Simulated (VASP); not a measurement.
LuSe under changes of volume

One of the cells (22.104 Å³/atom); the others are scaled copies at fixed shape and fractional positions:

```
CELL_PARAMETERS angstrom
0.00000 2.80646 2.80646
2.80646 0.00000 2.80646
2.80646 2.80646 0.00000
ATOMIC_POSITIONS crystal
Lu 0.00000 0.00000 0.00000
Se 0.50000 0.50000 0.50000
```

* Program: VASP 6.6.1
* Functional: PBE
* Potentials or basis: VASP PAW PBE potentials, release 64 (Lu, Se)
* Cutoff: 520 eV
* k mesh: 8 × 8 × 8
* Occupations: fermi-dirac, width 0.05 eV
* Spin: no spin polarisation

| volume (Å³/atom) | energy over the lowest point (meV/atom) | pressure (GPa) |
| --- | --- | --- |
| 20.371 | 65.03 | 10.5 |
| 20.804 | ? | ? |
| 21.238 | 21.71 | 5.6 |
| 22.104 | 2.24 | 1.7 |
| 22.538 | 0.00 | 0.0 |
| 22.971 | 1.94 | -1.5 |

Task: What does the run at 20.804 Å³/atom give?

Result: Energy over the lowest point 40.07 meV/atom; pressure 7.9 GPa.

Worked out: A Birch-Murnaghan fit of order 3 (a polynomial in V^(-2/3)) to the other rows has its minimum at 22.55 Å³/atom with B0 = V·E''(V) = 82 GPa and B' = 4.7. It gives 40.07 meV/atom at 20.804 Å³/atom, against the run's 40.07, and -dE/dV = 8.0 GPa, against 7.9.

Energies are extrapolated to zero smearing.

Timing: 6 timed runs behind this (PBE equation of state; inputs of 2 atoms) took 30 to 36 s of wall time each (median 33 s), on one MPI rank of Intel Xeon Platinum 8488C (Sapphire Rapids). Launch command: `mpirun -np 1 vasp_std > vasp.out`. The hosts were shared with other jobs.
